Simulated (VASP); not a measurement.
# Li2Pt (w002) (P6/mmm) in VASP: notebook

The runs below take Li2Pt (w002) through single point, relaxation of cell and atoms, with PBEsol.

Program: VASP 6.6.1. These are calculated values, not measurements. Logs are shortened: lines on timing, memory, paths and dates and some standing lists are left out, and cuts for length are marked.

**1. The crystal as given**

The structure is hexagonal, space group P6/mmm (No. 191). Conventional cell: a = 4.143 Å, b = 4.143 Å, c = 2.652 Å, α = 90.00°, β = 90.00°, γ = 120.00°. Li (site symmetry -6m2) is surrounded by 5 Li at 2.39 to 2.65 Å and 6 Pt at 2.73 Å. Around Pt (site symmetry 6/mmm) lie 2 Pt at 2.65 Å and 12 Li at 2.73 Å.

**2. Single point, PBEsol**

Contents of INCAR:

```
PREC = Accurate ; ENCUT = 520
EDIFF = 1E-6 ; ISMEAR = 0
SIGMA = 0.03 ; LREAL = F
LASPH = T ; NELM = 100
ALGO = Normal ; ISIF = 2
LWAVE = F ; LCHARG = F
GGA = PS ; NBANDS = 15
```

Contents of KPOINTS:

```
regular mesh
0
Gamma
  18 18 22
```

Contents of POSCAR:

```
Li2Pt
1.0
    4.1428416728      0.0000000000      0.0000000000
   -2.0714208364      3.5878061325      0.0000000000
    0.0000000000      0.0000000000      2.6520368587
Li Pt
2 1
Direct
    0.3333333333      0.6666666667      0.5000000000
    0.6666666667      0.3333333333      0.5000000000
    0.0000000000      0.0000000000      0.0000000000
```

Potentials or basis: VASP PAW PBE potentials, release 64 (Li_sv, Pt).

The run is started by

```sh
cat potpaw_PBE.64/Li_sv/POTCAR potpaw_PBE.64/Pt/POTCAR > POTCAR
mpirun -np 1 vasp_std > vasp.out
```

OUTCAR:

```text
PREC = Accurate
   ENCUT = 520
   EDIFF = 1E-6
   ISMEAR = 0
   LREAL = F
   LASPH = T
   NELM = 100
   ISIF = 2
   GGA = PS

 ion  position               nearest neighbor table
   1  0.333  0.667  0.500-   2 2.39   2 2.39   2 2.39   3 2.73   3 2.73   3 2.73   3 2.73   3 2.73
                             3 2.73
   2  0.667  0.333  0.500-   1 2.39   1 2.39   1 2.39   3 2.73   3 2.73   3 2.73   3 2.73   3 2.73
                             3 2.73
   3  0.000  0.000  0.000-   1 2.73   2 2.73   1 2.73   2 2.73   1 2.73   1 2.73   2 2.73   2 2.73
                             2 2.73   2 2.73   1 2.73   1 2.73

  LATTYP: Found a hexagonal cell.
 ALAT       =     4.1428416728
 C/A-ratio  =     0.6401492184

  Lattice vectors:

 A1 = (   4.1428416728,   0.0000000000,   0.0000000000)
 A2 = (  -2.0714208364,   3.5878061325,   0.0000000000)
 A3 = (   0.0000000000,   0.0000000000,   2.6520368587)

Analysis of symmetry for initial positions (statically):
=====================================================================
 Subroutine PRICEL returns:
 Original cell was already a primitive cell.

 Routine SETGRP: Setting up the symmetry group for a
 hexagonal supercell.

 Subroutine GETGRP returns: Found 24 space group operations
 (whereof 24 operations were pure point group operations)
 out of a pool of 24 trial point group operations.

The static configuration has the point symmetry D_6h.

Analysis of symmetry for dynamics (positions and initial velocities):
=====================================================================
 Subroutine PRICEL returns:
 Original cell was already a primitive cell.

 Routine SETGRP: Setting up the symmetry group for a
 hexagonal supercell.

 Subroutine GETGRP returns: Found 24 space group operations
 (whereof 24 operations were pure point group operations)
 out of a pool of 24 trial point group operations.

The dynamic configuration has the point symmetry D_6h.

 Subroutine INISYM returns: Found 24 space group operations
 (whereof 24 operations are pure point group operations),
 and found     1 'primitive' translations

----------------------------------------------------------------------------------------

                                     Primitive cell

  volume of cell :      39.4191

  direct lattice vectors                    reciprocal lattice vectors
     4.142841673  0.000000000  0.000000000     0.241380212  0.139360930  0.000000000
    -2.071420836  3.587806132  0.000000000     0.000000000  0.278721860  0.000000000
     0.000000000  0.000000000  2.652036859     0.000000000  0.000000000  0.377068666

  length of vectors
     4.142841673  4.142841673  2.652036859     0.278721860  0.278721860  0.377068666

  position of ions in fractional coordinates (direct lattice)
     0.333333333  0.666666667  0.500000000
     0.666666667  0.333333333  0.500000000
     0.000000000  0.000000000  0.000000000

  ion indices of the primitive-cell ions
   primitive index   ion index
                 1           1
                 2           2
                 3           3

----------------------------------------------------------------------------------------

 KPOINTS: regular mesh

Automatic generation of k-mesh.
 Grid dimensions read from file:
 generate k-points for:   18   18   22

 Generating k-lattice:

  Cartesian coordinates                     Fractional coordinates (reciprocal lattice)
     0.013410012  0.007742274  0.000000000     0.055555556  0.000000000  0.000000000
     0.000000000  0.015484548  0.000000000     0.000000000  0.055555556  0.000000000
     0.000000000  0.000000000  0.017139485     0.000000000  0.000000000  0.045454545

  Length of vectors
     0.015484548  0.015484548  0.017139485

  Shift w.r.t. Gamma in fractional coordinates (k-lattice)
     0.000000000  0.000000000  0.000000000

 Subroutine IBZKPT returns following result:
 ===========================================

 Found    444 irreducible k-points:

 Following reciprocal coordinates:
            Coordinates               Weight
  0.000000  0.000000  0.000000      1.000000
  0.055556 -0.000000  0.000000      6.000000
  0.111111 -0.000000  0.000000      6.000000
  0.166667 -0.000000  0.000000      6.000000
  0.222222 -0.000000  0.000000      6.000000
  0.277778  0.000000  0.000000      6.000000
[... 16 lines left out ...]
  0.333333  0.111111  0.000000     12.000000
  0.388889  0.111111  0.000000     12.000000
 [... further k-points ...]
   k-points           NKPTS =    444   k-points in BZ     NKDIM =    444   number of bands    NBANDS=     15
   number of dos      NEDOS =    301   number of ions     NIONS =      3
   total plane-waves  NPLWV =  20480
   dimension x,y,z NGX =    32 NGY =   32 NGZ =   20
   dimension x,y,z NGXF=    64 NGYF=   64 NGZF=   40
   ions per type =               2   1
   NGX,Y,Z   is equivalent  to a cutoff of  12.84, 12.84, 12.54 a.u.
   NGXF,Y,Z  is equivalent  to a cutoff of  25.68, 25.68, 25.07 a.u.
 SYSTEM =  unknown system
   PREC   = accura    normal or accurate (medium, high low for compatibility)
   ISTART =      0    job   : 0-new  1-cont  2-samecut
   ICHARG =      2    charge: 1-file 2-atom 10-const
   ISPIN  =      1    spin polarized calculation?
   LNONCOLLINEAR =      F non collinear calculations
   LSORBIT =      F    spin-orbit coupling
   LASPH  =      T    aspherical Exc in radial PAW
   ENCUT  =  520.0 eV  38.22 Ry    6.18 a.u.   7.70  7.70  4.93*2*pi/ulx,y,z
   NELM   =    100;   NELMIN=  2; NELMDL= -5     # of ELM steps
   EDIFF  = 0.1E-05   stopping-criterion for ELM
   LREAL  =      F    real-space projection
   EDIFFG = 0.1E-04   stopping-criterion for IOM
   NSW    =      0    number of steps for IOM
   IBRION =     -1    ionic relax: 0-MD 1-quasi-New 2-CG
   NFREE  =      0    steps in history (QN), initial steepest desc. (CG)
   ISIF   =      2    stress and relaxation
   ISYM   =      2    0-nonsym 1-usesym 2-fastsym
   POTIM  = 0.5000    time-step for ionic-motion
   TEBEG  =    0.0;   TEEND  =   0.0 temperature during run
   PSTRESS=    0.0 pullay stress
   NELECT =      16.0000    total number of electrons
   NUPDOWN=      -1.0000    fix difference up-down
   EMIN   =  10.00;   EMAX   =-10.00  energy-range for DOS
   EFERMI =   0.00;   METHOD = LEGACY
   ISMEAR =     0;   SIGMA  =   0.03  broadening in eV -4-tet -1-fermi 0-gaus
   EFERMI_NEDOS =   21; number of points for ismear=-14 and -15
   IALGO  =     38    algorithm
   IMIX   =      4    mixing-type and parameters
     AMIX     =   0.40;   BMIX     =  1.00
     AMIX_MAG =   1.60;   BMIX_MAG =  1.00
  volume/ion in A,a.u.               =      13.14        88.67
  Fermi-wavevector in a.u.,A,eV,Ry     =   1.212121  2.290576 19.990178  1.469237
  Thomas-Fermi vector in A             =   2.347615
   LORBIT       =      0    0 simple, 1 ext, 2 COOP (PROOUT), +10 PAW based schemes
   GGA     = PS    functional components
   LHFCALC =     F    Hartree Fock is set to
   AEXX    =    0.0000 exact exchange contribution
   IVDW    =     0    specifies the selected vdW correction
   LEPSILON=     F    determine dielectric tensor
   LRPA    =     F    only Hartree local field effects (RPA)
 non-spin polarized calculation
 Gauss-broadening in eV      SIGMA  =   0.03
  energy-cutoff  :      520.00
  volume of cell :       39.42
 maximum number of plane-waves:      1102
 NGX is ok and might be reduce to    32
   NGX = 15   NGY = 15   NGZ =  9

 number of electron      15.9999998 magnetization

 Free energy of the ion-electron system (eV)
  ---------------------------------------------------
  ext. energy  EPLUGINS =         0.00000000
  ---------------------------------------------------
  free energy    TOTEN  =       -12.34663817 eV

  energy without entropy =      -12.34616316  energy(sigma->0) =      -12.34640067

 E-fermi :   5.2277     XC(G=0): -10.4077

 val. band max:        5.2209977922   @ k =   0.4444   0.0556   0.4091
 cond. band min:       5.2320295162   @ k =   0.2778   0.2778   0.4091
 fundamental gap:      0.0110317240
 Fermi energy:         5.2277323797

 k-point     1 :       0.0000    0.0000    0.0000
  band No.  band energies     occupation
      1     -39.7245      2.00000
      2     -39.5999      2.00000
      3      -1.4559      2.00000
      4       0.8298      2.00000
      5       1.9020      2.00000
      6       1.9020      2.00000
      7       4.6356      2.00000
      8       4.6356      2.00000
      9       9.2180      0.00000
     10       9.2180      0.00000
     11      11.8451      0.00000
     12      11.8451      0.00000
     13      14.5555      0.00000
     14      15.6969      0.00000
     15      17.0360      0.00000

 k-point     2 :       0.0556   -0.0000    0.0000
  band No.  band energies     occupation
      1     -39.7236      2.00000
      2     -39.6007      2.00000
      3      -1.4364      2.00000
      4       0.8410      2.00000
      5       1.9015      2.00000
      6       1.9245      2.00000
      7       4.6312      2.00000
      8       4.6347      2.00000
      9       8.9269      0.00000
     10       9.0311      0.00000
     11      12.0421      0.00000
     12      12.0654      0.00000
     13      14.6252      0.00000
     14      15.8189      0.00000
     15      17.0874      0.00000

 k-point     3 :       0.1111   -0.0000    0.0000
  band No.  band energies     occupation
      1     -39.7211      2.00000
      2     -39.6032      2.00000
      3      -1.3803      2.00000
      4       0.8753      2.00000
      5       1.9014      2.00000
      6       1.9910      2.00000
      7       4.6187      2.00000
      8       4.6323      2.00000
      9       8.2618      0.00000
     10       8.5929      0.00000
     11      12.4103      0.00000
     12      12.6043      0.00000
     13      14.8323      0.00000
     14      16.1945      0.00000
     15      17.2402      0.00000
[... 343 lines left out ...]
 k-point    23 :       0.3333    0.1111    0.0000
  band No.  band energies     occupation
      1     -39.6881      2.00000
      2     -39.6353      2.00000
      3      -0.8527      2.00000
      4       1.3781      2.00000
      5       2.2202      2.00000
      6       2.8907      2.00000
      7       4.3079      2.00000
      8       4.5154      2.00000
      9       4.6016      2.00000
     10       6.0352      0.00000
     11      13.2567      0.00000
     12      15.9712      0.00000
     13      17.9775      0.00000
     14      19.4057      0.00000
     15      19.4993      0.00000

 k-point    24 :       0.3889    0.1111    0.0000
  band No.  band energies     occupation
      1     -39.6821      2.00000
      2     -39.6412      2.00000
      3      -0.8010      2.00000
      4       1.4288      2.00000
      5       2.4958      2.00000
      6       2.9794      2.00000
      7       3.8196      2.00000
      8       4.5053      2.00000
      9       4.5984      2.00000
     10       5.7729      0.00000
     11      13.2698      0.00000
     12      16.6247      0.00000
     13      18.0905      0.00000
     14      19.5770      0.00000
     15      19.9650      0.00000

 [... further k-points ...]
[... 5 lines left out ...]
  --------------------------------------------------------------------------------------
  -------------------------------------------------------------------------------------
  Total       -0.0210535     -0.0210535     -0.0537768      0.0000000     -0.0000000      0.0000000
  in kB       -0.8557120     -0.8557120     -2.1857418      0.0000000     -0.0000000      0.0000000
  external PRESSURE =      -1.2990553 kB  Pullay stress =       0.0000000 kB

 VOLUME and BASIS-vectors are now :
 -----------------------------------------------------------------------------
  energy-cutoff  :      520.00
  volume of cell :       39.42
      direct lattice vectors                 reciprocal lattice vectors
     4.142841673  0.000000000  0.000000000     0.241380212  0.139360930  0.000000000
    -2.071420836  3.587806132  0.000000000     0.000000000  0.278721860  0.000000000
     0.000000000  0.000000000  2.652036859     0.000000000  0.000000000  0.377068666

 POSITION                                       TOTAL-FORCE (eV/Angst)
 -----------------------------------------------------------------------------------
     -0.00000      2.39187      1.32602         0.000000     -0.000000     -0.000000
      2.07142      1.19594      1.32602        -0.000000      0.000000      0.000000
      0.00000      0.00000      0.00000        -0.000000      0.000000      0.000000
 -----------------------------------------------------------------------------------
    total drift:                                0.000000     -0.000000     -0.000000

  FREE ENERGIE OF THE ION-ELECTRON SYSTEM (eV)
  ---------------------------------------------------
  free  energy   TOTEN  =       -12.3466381737 eV

  energy  without entropy=      -12.3461631568  energy(sigma->0) =      -12.34640067
```

Run time: 96 s. Hardware: 1 thread of AMD EPYC 9R45 (Zen 5), shared host; peak memory 0.33 GiB.

Results:

| Quantity | Value |
| --- | --- |
| Free energy | -12.3466 eV |
| Band gap on the k mesh | none (metal or under the smearing width) |

Levels at points of the mesh, in eV from the Fermi level:
| k point | band 5 | band 6 | band 7 | band 8 | band 9 | band 10 | band 11 | band 12 |
| --- | --- | --- | --- | --- | --- | --- | --- | --- |
| (0.00, 0.00, 0.00) | -3.33 | -3.33 | -0.59 | -0.59 | 3.99 | 3.99 | 6.62 | 6.62 |
| (0.50, 0.00, 0.00) | -2.26 | -2.23 | -1.89 | -0.73 | -0.62 | 0.60 | 7.90 | 12.51 |
| (0.00, 0.00, 0.50) | -3.75 | -2.14 | -2.14 | 0.57 | 2.98 | 6.66 | 6.66 | 7.48 |
| (0.50, 0.00, 0.50) | -2.87 | -1.64 | -1.16 | 0.55 | 1.10 | 4.46 | 7.38 | 7.99 |

Caveat: the cutoff is under 1.25 times the usual one of these potentials, so pressure, stress and relaxed cells hold a basis-set (Pulay) error; the PAW data sets were made with another functional, which shifts forces and pressure a little.

(Part 1 of 2 ends here.)
